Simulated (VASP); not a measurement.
# YAu (P4/mmm) in VASP: further runs, part 2 of 3

VASP 6.6.1. The steps go on from the part before.

### Step 3. Single point, PBEsol

Input file INCAR:

```
ALGO = Fast
EDIFF = 1E-6
ENCUT = 520
GGA = PS
ISIF = 2
ISMEAR = 0
LASPH = T
LCHARG = F
LREAL = F
LWAVE = F
NBANDS = 18
NELM = 60
PREC = Accurate
SIGMA = 0.15
```

Input file KPOINTS:

```
k-points
0
Gamma
  16 16 16
```

Input file POSCAR:

```
YAu
1.0
    3.2609705041      0.0000000000      0.0000000000
    0.0000000000      3.2609705041      0.0000000000
    0.0000000000      0.0000000000      4.2392616553
Y Au
1 1
Direct
    0.5000000000      0.5000000000      0.5000000000
    0.0000000000      0.0000000000      0.0000000000
```

Potentials or basis: VASP PAW PBE potentials, release 64 (Y_sv, Au).

Launch:

```bash
cat potpaw_PBE.64/Y_sv/POTCAR potpaw_PBE.64/Au/POTCAR > POTCAR
mpirun -np 1 vasp_std > vasp.out
```

OUTCAR:

```text
EDIFF = 1E-6
   ENCUT = 520
   GGA = PS
   ISIF = 2
   ISMEAR = 0
   LASPH = T
   LREAL = F
   NELM = 60
   PREC = Accurate

 ion  position               nearest neighbor table
   1  0.500  0.500  0.500-   2 3.13   2 3.13   2 3.13   2 3.13   2 3.13   2 3.13   2 3.13   2 3.13

   2  0.000  0.000  0.000-   1 3.13   1 3.13   1 3.13   1 3.13   1 3.13   1 3.13   1 3.13   1 3.13

  LATTYP: Found a simple tetragonal cell.
 ALAT       =     3.2609705041
 C/A-ratio  =     1.3000000000

  Lattice vectors:

 A1 = (   3.2609705041,   0.0000000000,   0.0000000000)
 A2 = (   0.0000000000,   3.2609705041,   0.0000000000)
 A3 = (   0.0000000000,   0.0000000000,   4.2392616553)

Analysis of symmetry for initial positions (statically):
=====================================================================
 Subroutine PRICEL returns:
 Original cell was already a primitive cell.

 Routine SETGRP: Setting up the symmetry group for a
 simple tetragonal supercell.

 Subroutine GETGRP returns: Found 16 space group operations
 (whereof 16 operations were pure point group operations)
 out of a pool of 16 trial point group operations.

The static configuration has the point symmetry D_4h.

Analysis of symmetry for dynamics (positions and initial velocities):
=====================================================================
 Subroutine PRICEL returns:
 Original cell was already a primitive cell.

 Routine SETGRP: Setting up the symmetry group for a
 simple tetragonal supercell.

 Subroutine GETGRP returns: Found 16 space group operations
 (whereof 16 operations were pure point group operations)
 out of a pool of 16 trial point group operations.

The dynamic configuration has the point symmetry D_4h.

 Subroutine INISYM returns: Found 16 space group operations
 (whereof 16 operations are pure point group operations),
 and found     1 'primitive' translations

----------------------------------------------------------------------------------------

                                     Primitive cell

  volume of cell :      45.0800

  direct lattice vectors                    reciprocal lattice vectors
     3.260970504  0.000000000  0.000000000     0.306657174  0.000000000  0.000000000
     0.000000000  3.260970504  0.000000000     0.000000000  0.306657174  0.000000000
     0.000000000  0.000000000  4.239261655     0.000000000  0.000000000  0.235890134

  length of vectors
     3.260970504  3.260970504  4.239261655     0.306657174  0.306657174  0.235890134

  position of ions in fractional coordinates (direct lattice)
     0.500000000  0.500000000  0.500000000
     0.000000000  0.000000000  0.000000000

  ion indices of the primitive-cell ions
   primitive index   ion index
                 1           1
                 2           2

----------------------------------------------------------------------------------------

 KPOINTS: k-points

Automatic generation of k-mesh.
 Grid dimensions read from file:
 generate k-points for:   16   16   16

 Generating k-lattice:

  Cartesian coordinates                     Fractional coordinates (reciprocal lattice)
     0.019166073  0.000000000  0.000000000     0.062500000  0.000000000  0.000000000
     0.000000000  0.019166073  0.000000000     0.000000000  0.062500000  0.000000000
     0.000000000  0.000000000  0.014743133     0.000000000  0.000000000  0.062500000

  Length of vectors
     0.019166073  0.019166073  0.014743133

  Shift w.r.t. Gamma in fractional coordinates (k-lattice)
     0.000000000  0.000000000  0.000000000

 Subroutine IBZKPT returns following result:
 ===========================================

 Found    405 irreducible k-points:

 Following reciprocal coordinates:
            Coordinates               Weight
  0.000000  0.000000  0.000000      1.000000
  0.062500  0.000000  0.000000      4.000000
  0.125000  0.000000  0.000000      4.000000
  0.187500  0.000000  0.000000      4.000000
  0.250000  0.000000  0.000000      4.000000
  0.312500  0.000000  0.000000      4.000000
[... 16 lines left out ...]
  0.437500  0.125000  0.000000      8.000000
  0.500000  0.125000  0.000000      4.000000
 [... further k-points ...]
   k-points           NKPTS =    405   k-points in BZ     NKDIM =    405   number of bands    NBANDS=     18
   number of dos      NEDOS =    301   number of ions     NIONS =      2
   total plane-waves  NPLWV =  18432
   dimension x,y,z NGX =    24 NGY =   24 NGZ =   32
   dimension x,y,z NGXF=    48 NGYF=   48 NGZF=   64
   ions per type =               1   1
   NGX,Y,Z   is equivalent  to a cutoff of  12.24, 12.24, 12.55 a.u.
   NGXF,Y,Z  is equivalent  to a cutoff of  24.47, 24.47, 25.10 a.u.
 SYSTEM =  unknown system
   PREC   = accura    normal or accurate (medium, high low for compatibility)
   ISTART =      0    job   : 0-new  1-cont  2-samecut
   ICHARG =      2    charge: 1-file 2-atom 10-const
   ISPIN  =      1    spin polarized calculation?
   LNONCOLLINEAR =      F non collinear calculations
   LSORBIT =      F    spin-orbit coupling
   LASPH  =      T    aspherical Exc in radial PAW
   ENCUT  =  520.0 eV  38.22 Ry    6.18 a.u.   6.06  6.06  7.88*2*pi/ulx,y,z
   NELM   =     60;   NELMIN=  2; NELMDL= -5     # of ELM steps
   EDIFF  = 0.1E-05   stopping-criterion for ELM
   LREAL  =      F    real-space projection
   EDIFFG = 0.1E-04   stopping-criterion for IOM
   NSW    =      0    number of steps for IOM
   IBRION =     -1    ionic relax: 0-MD 1-quasi-New 2-CG
   NFREE  =      0    steps in history (QN), initial steepest desc. (CG)
   ISIF   =      2    stress and relaxation
   ISYM   =      2    0-nonsym 1-usesym 2-fastsym
   POTIM  = 0.5000    time-step for ionic-motion
   TEBEG  =    0.0;   TEEND  =   0.0 temperature during run
   PSTRESS=    0.0 pullay stress
   NELECT =      22.0000    total number of electrons
   NUPDOWN=      -1.0000    fix difference up-down
   EMIN   =  10.00;   EMAX   =-10.00  energy-range for DOS
   EFERMI =   0.00;   METHOD = LEGACY
   ISMEAR =     0;   SIGMA  =   0.15  broadening in eV -4-tet -1-fermi 0-gaus
   EFERMI_NEDOS =   21; number of points for ismear=-14 and -15
   IALGO  =     68    algorithm
   IMIX   =      4    mixing-type and parameters
     AMIX     =   0.40;   BMIX     =  1.00
     AMIX_MAG =   1.60;   BMIX_MAG =  1.00
  volume/ion in A,a.u.               =      22.54       152.11
  Fermi-wavevector in a.u.,A,eV,Ry     =   1.288905  2.435678 22.603050  1.661277
  Thomas-Fermi vector in A             =   2.420831
   LORBIT       =      0    0 simple, 1 ext, 2 COOP (PROOUT), +10 PAW based schemes
   GGA     = PS    functional components
   LHFCALC =     F    Hartree Fock is set to
   AEXX    =    0.0000 exact exchange contribution
   IVDW    =     0    specifies the selected vdW correction
   LEPSILON=     F    determine dielectric tensor
   LRPA    =     F    only Hartree local field effects (RPA)
 non-spin polarized calculation
 RMM-DIIS sequential band-by-band and
 Gauss-broadening in eV      SIGMA  =   0.15
  energy-cutoff  :      520.00
  volume of cell :       45.08
 maximum number of plane-waves:      1240
   NGX = 13   NGY = 13   NGZ = 15

 number of electron      21.9999998 magnetization

 Free energy of the ion-electron system (eV)
  ---------------------------------------------------
  ext. energy  EPLUGINS =         0.00000000
  ---------------------------------------------------
  free energy    TOTEN  =       -12.19603675 eV

  energy without entropy =      -12.17712928  energy(sigma->0) =      -12.18658301

 E-fermi :   6.0377     XC(G=0): -11.2175

 val. band max:        6.0363159882   @ k =   0.3750   0.1875   0.1875
 cond. band min:       6.0378998069   @ k =   0.3750   0.0625   0.0000
 fundamental gap:      0.0015838188
 Fermi energy:         6.0376753537

 k-point     1 :       0.0000    0.0000    0.0000
  band No.  band energies     occupation
      1     -36.7397      2.00000
      2     -16.7274      2.00000
      3     -16.4286      2.00000
      4     -16.4286      2.00000
      5      -1.4609      2.00000
      6       0.4853      2.00000
[... 10 lines left out ...]
     17      13.9797      0.00000
     18      13.9798      0.00000
[... 463 lines left out ...]
 k-point    24 :       0.5000    0.1250    0.0000
  band No.  band energies     occupation
      1     -36.6598      2.00000
      2     -17.1529      2.00000
      3     -16.6379      2.00000
      4     -16.4694      2.00000
      5       0.9565      2.00000
      6       1.1522      2.00000
[... 10 lines left out ...]
     17      14.1534      0.00000
     18      17.3585      0.00000

 [... further k-points ...]

------------------------ aborting loop because EDIFF is reached ----------------------------------------

  FORCE on cell =-STRESS in cart. coord.  units (eV):
  Direction    XX          YY          ZZ          XY          YZ          ZX
  --------------------------------------------------------------------------------------
  -------------------------------------------------------------------------------------
  Total        0.2458074      0.2458074     -2.6236518      0.0000000     -0.0000000      0.0000000
  in kB        8.7361812      8.7361812    -93.2465594      0.0000000     -0.0000000      0.0000000
  external PRESSURE =     -25.2580657 kB  Pullay stress =       0.0000000 kB

 VOLUME and BASIS-vectors are now :
 -----------------------------------------------------------------------------
  energy-cutoff  :      520.00
  volume of cell :       45.08
      direct lattice vectors                 reciprocal lattice vectors
     3.260970504  0.000000000  0.000000000     0.306657174  0.000000000  0.000000000
     0.000000000  3.260970504  0.000000000     0.000000000  0.306657174  0.000000000
     0.000000000  0.000000000  4.239261655     0.000000000  0.000000000  0.235890134

 POSITION                                       TOTAL-FORCE (eV/Angst)
 -----------------------------------------------------------------------------------
      1.63049      1.63049      2.11963         0.000000      0.000000      0.000000
      0.00000      0.00000      0.00000         0.000000      0.000000      0.000000
 -----------------------------------------------------------------------------------
    total drift:                                0.000000      0.000000     -0.000000

  FREE ENERGIE OF THE ION-ELECTRON SYSTEM (eV)
  ---------------------------------------------------
  free  energy   TOTEN  =       -12.1960367468 eV

  energy  without entropy=      -12.1771292778  energy(sigma->0) =      -12.18658301
```

stdout:

```text
POSCAR found type information on POSCAR Y Au
 POSCAR found :  2 types and       2 ions
 scaLAPACK will be used
 -----------------------------------------------------------------------------
|                                                                             |
|                                                                             |
|     You enforced a specific xc type in the INCAR file but a different       |
|     I HOPE YOU KNOW WHAT YOU ARE DOING!                                     |
|                                                                             |
 -----------------------------------------------------------------------------

 LDA part: xc-table for (Slater+PW92), standard interpolation
 POSCAR, INCAR and KPOINTS ok, starting setup
 FFT: planning ... GRIDC
 FFT: planning ... GRID_SOFT
 FFT: planning ... GRID
 WAVECAR not read
 entering main loop
WARNING in EDDRMM: call to ZHEGV failed, returncode =   8  4     11
WARNING in EDDRMM: call to ZHEGV failed, returncode =   6  3      5
WARNING in EDDRMM: call to ZHEGV failed, returncode =   6  3     18
WARNING in EDDRMM: call to ZHEGV failed, returncode =   6  3     16
WARNING in EDDRMM: call to ZHEGV failed, returncode =   8  4     16
WARNING in EDDRMM: call to ZHEGV failed, returncode =   6  3      8
WARNING in EDDRMM: call to ZHEGV failed, returncode =   6  3     15
WARNING in EDDRMM: call to ZHEGV failed, returncode =   6  3      7
WARNING in EDDRMM: call to ZHEGV failed, returncode =   8  4     18
WARNING in EDDRMM: call to ZHEGV failed, returncode =   8  4     16
```

It took 2.6 min on 1 thread of Intel Xeon 6975P-C (Granite Rapids), shared host; peak memory 0.47 GiB.

What came out:

* Free energy: -12.1960 eV
* Pressure: -2.5 GPa
* Band gap on the k mesh: zero (bands 11 and 12 overlap by 2.52 eV)

Stress tensor (GPa, compression positive):
```
 0.87  0.00  0.00
 0.00  0.87  0.00
 0.00  0.00 -9.32
```

Caveat: the stress differs along the axes, from -9 to 1 GPa; the PAW data sets were made with another functional, which shifts forces and pressure a little; spin-orbit coupling is left out, which moves the levels of the heavy elements.

### Step 4. Single point, PBEsol

Input file INCAR:

```
  PREC = Accurate
  ENCUT = 520
  EDIFF = 1E-6
  ISMEAR = 0
  SIGMA = 0.15
  LREAL = False
  LASPH = True
  NELM = 80
  ALGO = Fast
  ISIF = 2
  LWAVE = False
  LCHARG = False
  GGA = PS
  NBANDS = 18
```

Input file KPOINTS:

```
regular mesh
0
Gamma
  16 16 16
```

Input file POSCAR:

```
YAu
1.0
    3.6593058691      0.0000000000      0.0000000000
    0.0000000000      3.6593058691      0.0000000000
    0.0000000000      0.0000000000      3.3665613996
Y Au
1 1
Direct
    0.5000000000      0.5000000000      0.5000000000
    0.0000000000      0.0000000000      0.0000000000
```

Launch:

```bash
cat potpaw_PBE.64/Y_sv/POTCAR potpaw_PBE.64/Au/POTCAR > POTCAR
mpirun -np 1 vasp_std > vasp.out
```

Run time: 4.5 min. Hardware: 1 thread of Intel Xeon 6975P-C (Granite Rapids), shared host; peak memory 0.47 GiB.

Results (log left out):

- Free energy: -12.4492 eV
- Pressure: -1.1 GPa
- Band gap on the k mesh: zero (bands 11 and 12 overlap by 2.64 eV)

Stress tensor (GPa, compression positive):
```
-2.76  0.00  0.00
 0.00 -2.76  0.00
 0.00  0.00  2.33
```

Levels at points of the mesh, in eV from the Fermi level:
```
           k point  band 8  band 9  band 10  band 11  band 12  band 13  band 14  band 15
(0.00, 0.00, 0.00)   -4.60   -4.31    -4.31     0.60     1.13     4.37     4.65     4.65
(0.50, 0.00, 0.00)   -4.43   -4.19    -3.46    -3.21    -0.15     1.08     2.15     4.18
(0.50, 0.50, 0.00)   -4.72   -3.86    -3.16    -0.03    -0.03     0.82     4.06     4.06
(0.00, 0.00, 0.50)   -4.71   -4.36    -3.13    -2.37     0.24     0.98     0.98     3.74
(0.50, 0.00, 0.50)   -5.06   -3.73    -2.43     0.24     0.53     1.73     3.39     3.90
(0.50, 0.50, 0.50)   -3.81   -3.59    -1.85    -1.85    -1.57     0.09     5.22     5.67
```

Caveat: the stress differs along the axes, from -3 to 2 GPa; the PAW data sets were made with another functional, which shifts forces and pressure a little; spin-orbit coupling is left out, which moves the levels of the heavy elements.

(Continued in part 3 of 3.)
